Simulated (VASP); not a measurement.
# RbCl (Fm-3m): thermal expansion

Wanted: volume, bulk modulus and heat capacity of RbCl against temperature. The start is a cell from a database of measured crystal structures.

Program: VASP 6.6.1. Level of theory: PBEsol; plane waves and PAW (Rb_sv, Cl). Results are calculated unless marked as measured.

Most raw output is cut from this account.

The database entry behind the starting cell differs from later determinations by our own check (about 0.5 % short), so it need not match the best structure at ambient conditions.

## (1) Starting point

The structure is cubic, space group Fm-3m (No. 225). The conventional cell has a = 6.548 Å, b = 6.548 Å, c = 6.548 Å, α = 90.00°, β = 90.00°, γ = 90.00°. Nearest to Rb lie 6 Cl at 3.27 Å. Cl has 6 Rb at 3.27 Å nearest. Farther neighbours and most contacts between anions are not listed.

## (2) Relaxation

The series of volumes is laid round the static minimum, so the cell is relaxed first.

The input, INCAR:

```
SYSTEM = RbCl
PREC = Accurate
ENCUT = 400
EDIFF = 1E-07
NELM = 100
ISMEAR = 0
SIGMA = 0.05
LREAL = .FALSE.
ALGO = Normal
GGA = PS
NBANDS = 14
LORBIT = 11
LWAVE = .FALSE.
LCHARG = .FALSE.
KPAR = 12
IBRION = 2
NSW = 50
ISIF = 3
EDIFFG = -0.003
```

The input, POSCAR:

```
RbCl
1.0
    0.0000000000      3.2740000000      3.2740000000
    3.2740000000      0.0000000000      3.2740000000
    3.2740000000      3.2740000000      0.0000000000
Rb Cl
1 1
Direct
    0.0000000000      0.0000000000      0.0000000000
    0.5000000000      0.5000000000      0.5000000000
```

The input, KPOINTS:

```
Automatic mesh
0
Gamma
9 9 9
0 0 0
```

Potentials, in the order of the species: Rb_sv and Cl (PBE family, release 64).

On the command line:

```console
> mpirun -np 12 vasp_std
```

It took 3.8 s on 12 MPI ranks of Intel Xeon 6975P-C (Granite Rapids), shared host; peak memory 2.1 GiB.

The gap is read on the k-mesh alone, so it is an upper bound where the band edges lie off the mesh. The PAW data sets were made with PBE, which is usual practice but a small mismatch for other functionals. The run keeps the 48 symmetry operations of its start, so it cannot find a distortion of lower symmetry.

Little changed from the start: no atom moved by 0.005 Å and no cell edge by 0.1 %.

This step gave:

```yaml
scf_cycles: 14
electrons: 16
bands: 14
irreducible_k_points: 35
symmetry_operations: 48
free_energy_toten: -6.896 eV
fermi_energy: -1.588 eV
pressure: -0.01256 GPa
metallic: no
valence_top_at_k: 0, 0, 0
conduction_bottom_at_k: 0, 0, 0
least_direct_gap_at_k: 0, 0, 0
gap_on_the_k_mesh: 4.887 eV
least_direct_gap_on_the_k_mesh: 4.887 eV
```

## (3) Second relaxation

A second run rebuilds the plane-wave basis for the relaxed cell; where the first run showed a metal, it also takes Methfessel-Paxton smearing.

INCAR is that of step 2.

POSCAR is that of step 2.

KPOINTS is that of step 2.

On the command line:

```console
> mpirun -np 12 vasp_std
```

The job ended after 3.8 s (12 MPI ranks; peak memory 2.1 GiB; 33 s of CPU time).

Little changed from the start: no atom moved by 0.005 Å and no cell edge by 0.1 %.

## (4) Static energy at fixed volume, volume scale 1

Each volume needs its static energy, with shape and atoms relaxed at that volume.

INCAR, as its differences from that of step 3:

```diff
@@ -3,3 +3,3 @@
 ENCUT = 400
-EDIFF = 1E-07
+EDIFF = 1E-08
 NELM = 100
@@ -16,4 +16,4 @@
 IBRION = 2
-NSW = 50
-ISIF = 3
-EDIFFG = -0.003
+NSW = 30
+ISIF = 4
+EDIFFG = -0.002
```

POSCAR is that of step 3.

KPOINTS is that of step 3.

On the command line:

```console
> mpirun -np 12 vasp_std
```

It took 4 s on 12 MPI ranks; peak memory 2.1 GiB; 32 s of CPU time.

Little changed from the start: no atom moved by 0.005 Å and no cell edge by 0.1 %.

Numbers from this step:

* SCF cycles: 16
* pressure: -0.01053 GPa

## (5) Force constants in the supercell, volume scale 1

System of this step: RbCl. The cell holds 54 atoms: 27 Rb and 27 Cl. Its edges and angles: a = 13.890 Å, b = 13.890 Å, c = 13.890 Å, α = 60.0°, β = 60.0°, γ = 60.0°. It derives from RbCl, repeated 3×3×3.

Small displacements in a supercell give the force constants. They are interpolated to a mesh of wave vectors without the zone centre, which gives the lowest and highest frequency on that mesh and the vibrational free energy at this volume. The dipole term, which lifts longitudinal modes in polar crystals, is left out.

The input, INCAR:

```
SYSTEM = RbCl
PREC = Accurate
ENCUT = 400
EDIFF = 1E-07
NELM = 100
ISMEAR = 0
SIGMA = 0.05
LREAL = .FALSE.
ALGO = Normal
GGA = PS
NBANDS = 264
LWAVE = .FALSE.
LCHARG = .FALSE.
KPAR = 4
IBRION = 6
NSW = 1
NFREE = 2
POTIM = 0.015
ISIF = 0
ADDGRID = .TRUE.
```

The input, POSCAR:

```
RbCl
1.0
    0.0000000000      9.8220000000      9.8220000000
    9.8220000000      0.0000000000      9.8220000000
    9.8220000000      9.8220000000      0.0000000000
Rb Cl
27 27
Direct
    0.0000000000      0.0000000000      0.0000000000
    0.0000000000      0.0000000000      0.3333333333
    0.0000000000      0.0000000000      0.6666666667
    0.0000000000      0.3333333333      0.0000000000
    0.0000000000      0.3333333333      0.3333333333
    0.0000000000      0.3333333333      0.6666666667
    0.0000000000      0.6666666667      0.0000000000
    0.0000000000      0.6666666667      0.3333333333
    0.0000000000      0.6666666667      0.6666666667
    0.3333333333      0.0000000000      0.0000000000
    0.3333333333      0.0000000000      0.3333333333
    0.3333333333      0.0000000000      0.6666666667
    0.3333333333      0.3333333333      0.0000000000
    0.3333333333      0.3333333333      0.3333333333
    0.3333333333      0.3333333333      0.6666666667
    0.3333333333      0.6666666667      0.0000000000
    0.3333333333      0.6666666667      0.3333333333
    0.3333333333      0.6666666667      0.6666666667
    0.6666666667      0.0000000000      0.0000000000
    0.6666666667      0.0000000000      0.3333333333
    0.6666666667      0.0000000000      0.6666666667
    0.6666666667      0.3333333333      0.0000000000
    0.6666666667      0.3333333333      0.3333333333
    0.6666666667      0.3333333333      0.6666666667
    0.6666666667      0.6666666667      0.0000000000
    0.6666666667      0.6666666667      0.3333333333
    0.6666666667      0.6666666667      0.6666666667
    0.1666666667      0.1666666667      0.1666666667
    0.1666666667      0.1666666667      0.5000000000
    0.1666666667      0.1666666667      0.8333333333
    0.1666666667      0.5000000000      0.1666666667
    0.1666666667      0.5000000000      0.5000000000
    0.1666666667      0.5000000000      0.8333333333
    0.1666666667      0.8333333333      0.1666666667
    0.1666666667      0.8333333333      0.5000000000
    0.1666666667      0.8333333333      0.8333333333
    0.5000000000      0.1666666667      0.1666666667
    0.5000000000      0.1666666667      0.5000000000
    0.5000000000      0.1666666667      0.8333333333
    0.5000000000      0.5000000000      0.1666666667
    0.5000000000      0.5000000000      0.5000000000
    0.5000000000      0.5000000000      0.8333333333
    0.5000000000      0.8333333333      0.1666666667
    0.5000000000      0.8333333333      0.5000000000
    0.5000000000      0.8333333333      0.8333333333
    0.8333333333      0.1666666667      0.1666666667
    0.8333333333      0.1666666667      0.5000000000
    0.8333333333      0.1666666667      0.8333333333
    0.8333333333      0.5000000000      0.1666666667
    0.8333333333      0.5000000000      0.5000000000
    0.8333333333      0.5000000000      0.8333333333
    0.8333333333      0.8333333333      0.1666666667
    0.8333333333      0.8333333333      0.5000000000
    0.8333333333      0.8333333333      0.8333333333
```

The input, KPOINTS:

```
Automatic mesh
0
Gamma
2 2 2
0 0 0
```

On the command line:

```console
> mpirun -np 12 vasp_std
```

Wall time 28 min (12 MPI ranks); peak memory 22 GiB.

The last energy, forces, stress and levels in OUTCAR belong to the last displaced cell, not to the cell of POSCAR.

This step gave:

- electrons: 432
- bands: 264
- irreducible k-points: 3
- lowest frequency: 5.521 cm⁻¹
- highest frequency: 152.1 cm⁻¹
- zero point energy: 16.83 meV/atom
- free energy 300: -70.66 meV/atom

The vibrational free energy by temperature:

| temperature (K) | vibrational free energy (meV/atom) |
| --- | --- |
| 0 | 16.8 |
| 40 | 15.9 |
| 80 | 10.8 |
| 120 | 1.59 |
| 160 | -10.8 |
| 200 | -25.6 |
| 240 | -42.4 |
| 280 | -60.9 |
| 320 | -80.8 |
| 360 | -102 |
| 400 | -124 |
| 440 | -148 |
| 480 | -172 |
| 520 | -197 |

## (6) Static energy at fixed volume, volume scale 1.02

System of this step: RbCl. The structure is cubic, space group Fm-3m (No. 225). The conventional cell has a = 6.591 Å, b = 6.591 Å, c = 6.591 Å, α = 90.00°, β = 90.00°, γ = 90.00°. Rb has 6 Cl at 3.30 Å nearest. Nearest to Cl lie 6 Rb at 3.30 Å. Farther neighbours and most contacts between anions are not listed.

The input, INCAR:

```
SYSTEM = RbCl
PREC = Accurate
ENCUT = 400
EDIFF = 1E-08
NELM = 100
ISMEAR = 0
SIGMA = 0.05
LREAL = .FALSE.
ALGO = Normal
GGA = PS
NBANDS = 14
LORBIT = 11
LWAVE = .FALSE.
LCHARG = .FALSE.
KPAR = 12
IBRION = 2
NSW = 30
ISIF = 4
EDIFFG = -0.002
```

The input, POSCAR:

```
RbCl
1.0
    0.0000000000      3.2956827511      3.2956827511
    3.2956827511      0.0000000000      3.2956827511
    3.2956827511      3.2956827511      0.0000000000
Rb Cl
1 1
Direct
    0.0000000000      0.0000000000      0.0000000000
    0.5000000000      0.5000000000      0.5000000000
```

The input, KPOINTS:

```
Automatic mesh
0
Gamma
9 9 9
0 0 0
```

On the command line:

```console
> mpirun -np 12 vasp_std
```

Run time: 3.4 s. Hardware: 12 MPI ranks; peak memory 2.1 GiB; 32 s of CPU time.

Little changed from the start: no atom moved by 0.005 Å and no cell edge by 0.1 %.

## (7) Force constants in the supercell, volume scale 1.02

System of this step: RbCl. The cell holds 54 atoms: 27 Rb and 27 Cl. Its edges and angles: a = 13.982 Å, b = 13.982 Å, c = 13.982 Å, α = 60.0°, β = 60.0°, γ = 60.0°. It derives from RbCl, repeated 3×3×3.

The input, INCAR:

```
SYSTEM = RbCl
PREC = Accurate
ENCUT = 400
EDIFF = 1E-07
NELM = 100
ISMEAR = 0
SIGMA = 0.05
LREAL = .FALSE.
ALGO = Normal
GGA = PS
NBANDS = 264
LWAVE = .FALSE.
LCHARG = .FALSE.
KPAR = 4
IBRION = 6
NSW = 1
NFREE = 2
POTIM = 0.015
ISIF = 0
ADDGRID = .TRUE.
```

The input, POSCAR:

```
RbCl
1.0
    0.0000000000      9.8870482533      9.8870482533
    9.8870482533      0.0000000000      9.8870482533
    9.8870482533      9.8870482533      0.0000000000
Rb Cl
27 27
Direct
    0.0000000000      0.0000000000      0.0000000000
    0.0000000000      0.0000000000      0.3333333333
    0.0000000000      0.0000000000      0.6666666667
    0.0000000000      0.3333333333      0.0000000000
    0.0000000000      0.3333333333      0.3333333333
    0.0000000000      0.3333333333      0.6666666667
    0.0000000000      0.6666666667      0.0000000000
    0.0000000000      0.6666666667      0.3333333333
    0.0000000000      0.6666666667      0.6666666667
    0.3333333333      0.0000000000      0.0000000000
    0.3333333333      0.0000000000      0.3333333333
    0.3333333333      0.0000000000      0.6666666667
    0.3333333333      0.3333333333      0.0000000000
    0.3333333333      0.3333333333      0.3333333333
    0.3333333333      0.3333333333      0.6666666667
    0.3333333333      0.6666666667      0.0000000000
    0.3333333333      0.6666666667      0.3333333333
    0.3333333333      0.6666666667      0.6666666667
    0.6666666667      0.0000000000      0.0000000000
    0.6666666667      0.0000000000      0.3333333333
    0.6666666667      0.0000000000      0.6666666667
    0.6666666667      0.3333333333      0.0000000000
    0.6666666667      0.3333333333      0.3333333333
    0.6666666667      0.3333333333      0.6666666667
    0.6666666667      0.6666666667      0.0000000000
    0.6666666667      0.6666666667      0.3333333333
    0.6666666667      0.6666666667      0.6666666667
    0.1666666667      0.1666666667      0.1666666667
    0.1666666667      0.1666666667      0.5000000000
    0.1666666667      0.1666666667      0.8333333333
    0.1666666667      0.5000000000      0.1666666667
    0.1666666667      0.5000000000      0.5000000000
    0.1666666667      0.5000000000      0.8333333333
    0.1666666667      0.8333333333      0.1666666667
    0.1666666667      0.8333333333      0.5000000000
    0.1666666667      0.8333333333      0.8333333333
    0.5000000000      0.1666666667      0.1666666667
    0.5000000000      0.1666666667      0.5000000000
    0.5000000000      0.1666666667      0.8333333333
    0.5000000000      0.5000000000      0.1666666667
    0.5000000000      0.5000000000      0.5000000000
    0.5000000000      0.5000000000      0.8333333333
    0.5000000000      0.8333333333      0.1666666667
    0.5000000000      0.8333333333      0.5000000000
    0.5000000000      0.8333333333      0.8333333333
    0.8333333333      0.1666666667      0.1666666667
    0.8333333333      0.1666666667      0.5000000000
    0.8333333333      0.1666666667      0.8333333333
    0.8333333333      0.5000000000      0.1666666667
    0.8333333333      0.5000000000      0.5000000000
    0.8333333333      0.5000000000      0.8333333333
    0.8333333333      0.8333333333      0.1666666667
    0.8333333333      0.8333333333      0.5000000000
    0.8333333333      0.8333333333      0.8333333333
```

The input, KPOINTS:

```
Automatic mesh
0
Gamma
2 2 2
0 0 0
```

On the command line:

```console
> mpirun -np 12 vasp_std
```

Run time: 22 min. Hardware: 12 MPI ranks; peak memory 22 GiB.

Table of vibrational free energy by temperature:

```csv
temperature (K),vibrational free energy (meV/atom)
0,16.2
40,15.3
80,9.93
120,0.416
160,-12.3
200,-27.4
240,-44.5
280,-63.3
320,-83.6
360,-105
400,-128
440,-152
480,-176
520,-202
```

## (8) Static energy at fixed volume, volume scale 1.04

System of this step: RbCl. Symmetry: Fm-3m, No. 225, cubic system. Conventional cell: a = 6.634 Å, b = 6.634 Å, c = 6.634 Å, α = 90.00°, β = 90.00°, γ = 90.00°. Nearest to Rb lie 6 Cl at 3.32 Å. Cl has 6 Rb at 3.32 Å nearest. Farther neighbours and most contacts between anions are not listed.

The input, INCAR:

```
SYSTEM = RbCl
PREC = Accurate
ENCUT = 400
EDIFF = 1E-08
NELM = 100
ISMEAR = 0
SIGMA = 0.05
LREAL = .FALSE.
ALGO = Normal
GGA = PS
NBANDS = 14
LORBIT = 11
LWAVE = .FALSE.
LCHARG = .FALSE.
KPAR = 12
IBRION = 2
NSW = 30
ISIF = 4
EDIFFG = -0.002
```

The input, POSCAR:

```
RbCl
1.0
    0.0000000000      3.3170838881      3.3170838881
    3.3170838881      0.0000000000      3.3170838881
    3.3170838881      3.3170838881      0.0000000000
Rb Cl
1 1
Direct
    0.0000000000      0.0000000000      0.0000000000
    0.5000000000      0.5000000000      0.5000000000
```

The input, KPOINTS:

```
Automatic mesh
0
Gamma
9 9 9
0 0 0
```

On the command line:

```console
> mpirun -np 12 vasp_std
```

The job ended after 3.4 s (12 MPI ranks; peak memory 2.3 GiB).

Little changed from the start: no atom moved by 0.005 Å and no cell edge by 0.1 %.

## (9) Force constants in the supercell, volume scale 1.04

System of this step: RbCl. The cell holds 54 atoms: 27 Rb and 27 Cl. Its edges and angles: a = 14.073 Å, b = 14.073 Å, c = 14.073 Å, α = 60.0°, β = 60.0°, γ = 60.0°. It derives from RbCl, repeated 3×3×3.

The input, INCAR:

```
SYSTEM = RbCl
PREC = Accurate
ENCUT = 400
EDIFF = 1E-07
NELM = 100
ISMEAR = 0
SIGMA = 0.05
LREAL = .FALSE.
ALGO = Normal
GGA = PS
NBANDS = 264
LWAVE = .FALSE.
LCHARG = .FALSE.
KPAR = 4
IBRION = 6
NSW = 1
NFREE = 2
POTIM = 0.015
ISIF = 0
ADDGRID = .TRUE.
```

The input, POSCAR:

```
RbCl
1.0
    0.0000000000      9.9512516643      9.9512516643
    9.9512516643      0.0000000000      9.9512516643
    9.9512516643      9.9512516643      0.0000000000
Rb Cl
27 27
Direct
    0.0000000000      0.0000000000      0.0000000000
    0.0000000000      0.0000000000      0.3333333333
    0.0000000000      0.0000000000      0.6666666667
    0.0000000000      0.3333333333      0.0000000000
    0.0000000000      0.3333333333      0.3333333333
    0.0000000000      0.3333333333      0.6666666667
    0.0000000000      0.6666666667      0.0000000000
    0.0000000000      0.6666666667      0.3333333333
    0.0000000000      0.6666666667      0.6666666667
    0.3333333333      0.0000000000      0.0000000000
    0.3333333333      0.0000000000      0.3333333333
    0.3333333333      0.0000000000      0.6666666667
    0.3333333333      0.3333333333      0.0000000000
    0.3333333333      0.3333333333      0.3333333333
    0.3333333333      0.3333333333      0.6666666667
    0.3333333333      0.6666666667      0.0000000000
    0.3333333333      0.6666666667      0.3333333333
    0.3333333333      0.6666666667      0.6666666667
    0.6666666667      0.0000000000      0.0000000000
    0.6666666667      0.0000000000      0.3333333333
    0.6666666667      0.0000000000      0.6666666667
    0.6666666667      0.3333333333      0.0000000000
    0.6666666667      0.3333333333      0.3333333333
    0.6666666667      0.3333333333      0.6666666667
    0.6666666667      0.6666666667      0.0000000000
    0.6666666667      0.6666666667      0.3333333333
    0.6666666667      0.6666666667      0.6666666667
    0.1666666667      0.1666666667      0.1666666667
    0.1666666667      0.1666666667      0.5000000000
    0.1666666667      0.1666666667      0.8333333333
    0.1666666667      0.5000000000      0.1666666667
    0.1666666667      0.5000000000      0.5000000000
    0.1666666667      0.5000000000      0.8333333333
    0.1666666667      0.8333333333      0.1666666667
    0.1666666667      0.8333333333      0.5000000000
    0.1666666667      0.8333333333      0.8333333333
    0.5000000000      0.1666666667      0.1666666667
    0.5000000000      0.1666666667      0.5000000000
    0.5000000000      0.1666666667      0.8333333333
    0.5000000000      0.5000000000      0.1666666667
    0.5000000000      0.5000000000      0.5000000000
    0.5000000000      0.5000000000      0.8333333333
    0.5000000000      0.8333333333      0.1666666667
    0.5000000000      0.8333333333      0.5000000000
    0.5000000000      0.8333333333      0.8333333333
    0.8333333333      0.1666666667      0.1666666667
    0.8333333333      0.1666666667      0.5000000000
    0.8333333333      0.1666666667      0.8333333333
    0.8333333333      0.5000000000      0.1666666667
    0.8333333333      0.5000000000      0.5000000000
    0.8333333333      0.5000000000      0.8333333333
    0.8333333333      0.8333333333      0.1666666667
    0.8333333333      0.8333333333      0.5000000000
    0.8333333333      0.8333333333      0.8333333333
```

The input, KPOINTS:

```
Automatic mesh
0
Gamma
2 2 2
0 0 0
```

On the command line:

```console
> mpirun -np 12 vasp_std
```

Run time: 23 min. Hardware: 12 MPI ranks; peak memory 22 GiB.

The vibrational free energy by temperature:

```
temperature (K)  vibrational free energy (meV/atom)
              0                                15.6
             40                                14.6
             80                                9.01
            120                              -0.823
            160                               -13.8
            200                               -29.3
            240                               -46.8
            280                               -66.0
            320                               -86.7
            360                                -109
            400                                -132
            440                                -156
            480                                -181
            520                                -207
```

## (10) Static energy at fixed volume, volume scale 0.98

System of this step: RbCl. Symmetry: Fm-3m, No. 225, cubic system. Conventional cell: a = 6.504 Å, b = 6.504 Å, c = 6.504 Å, α = 90.00°, β = 90.00°, γ = 90.00°. Nearest to Rb lie 6 Cl at 3.25 Å. Nearest to Cl lie 6 Rb at 3.25 Å. Farther neighbours and most contacts between anions are not listed.

The input, INCAR:

```
SYSTEM = RbCl
PREC = Accurate
ENCUT = 400
EDIFF = 1E-08
NELM = 100
ISMEAR = 0
SIGMA = 0.05
LREAL = .FALSE.
ALGO = Normal
GGA = PS
NBANDS = 14
LORBIT = 11
LWAVE = .FALSE.
LCHARG = .FALSE.
KPAR = 12
IBRION = 2
NSW = 30
ISIF = 4
EDIFFG = -0.002
```

The input, POSCAR:

```
RbCl
1.0
    0.0000000000      3.2520261836      3.2520261836
    3.2520261836      0.0000000000      3.2520261836
    3.2520261836      3.2520261836      0.0000000000
Rb Cl
1 1
Direct
    0.0000000000      0.0000000000      0.0000000000
    0.5000000000      0.5000000000      0.5000000000
```

The input, KPOINTS:

```
Automatic mesh
0
Gamma
9 9 9
0 0 0
```

On the command line:

```console
> mpirun -np 12 vasp_std
```

Run time: 3.6 s. Hardware: 12 MPI ranks; peak memory 2.1 GiB.

Little changed from the start: no atom moved by 0.005 Å and no cell edge by 0.1 %.

(Part 1 of 2 ends here.)

[Lines on the potential files, build, host, timing and source positions are cut from VASP's logs without a mark.]

[Logs are printed without paths, hosts, clocks, repeated set-up lines and the standing remarks that a program may print on its own settings, such as how far it seeks lower states.]

[Hosts, paths, dates, database ids (printed as entryN), source tags and the programs' standing remarks are cut or masked in the printed files.]

[In band tables of VASP the shares of atoms and orbitals are scaled to a sum of 1 inside the atoms' spheres.]
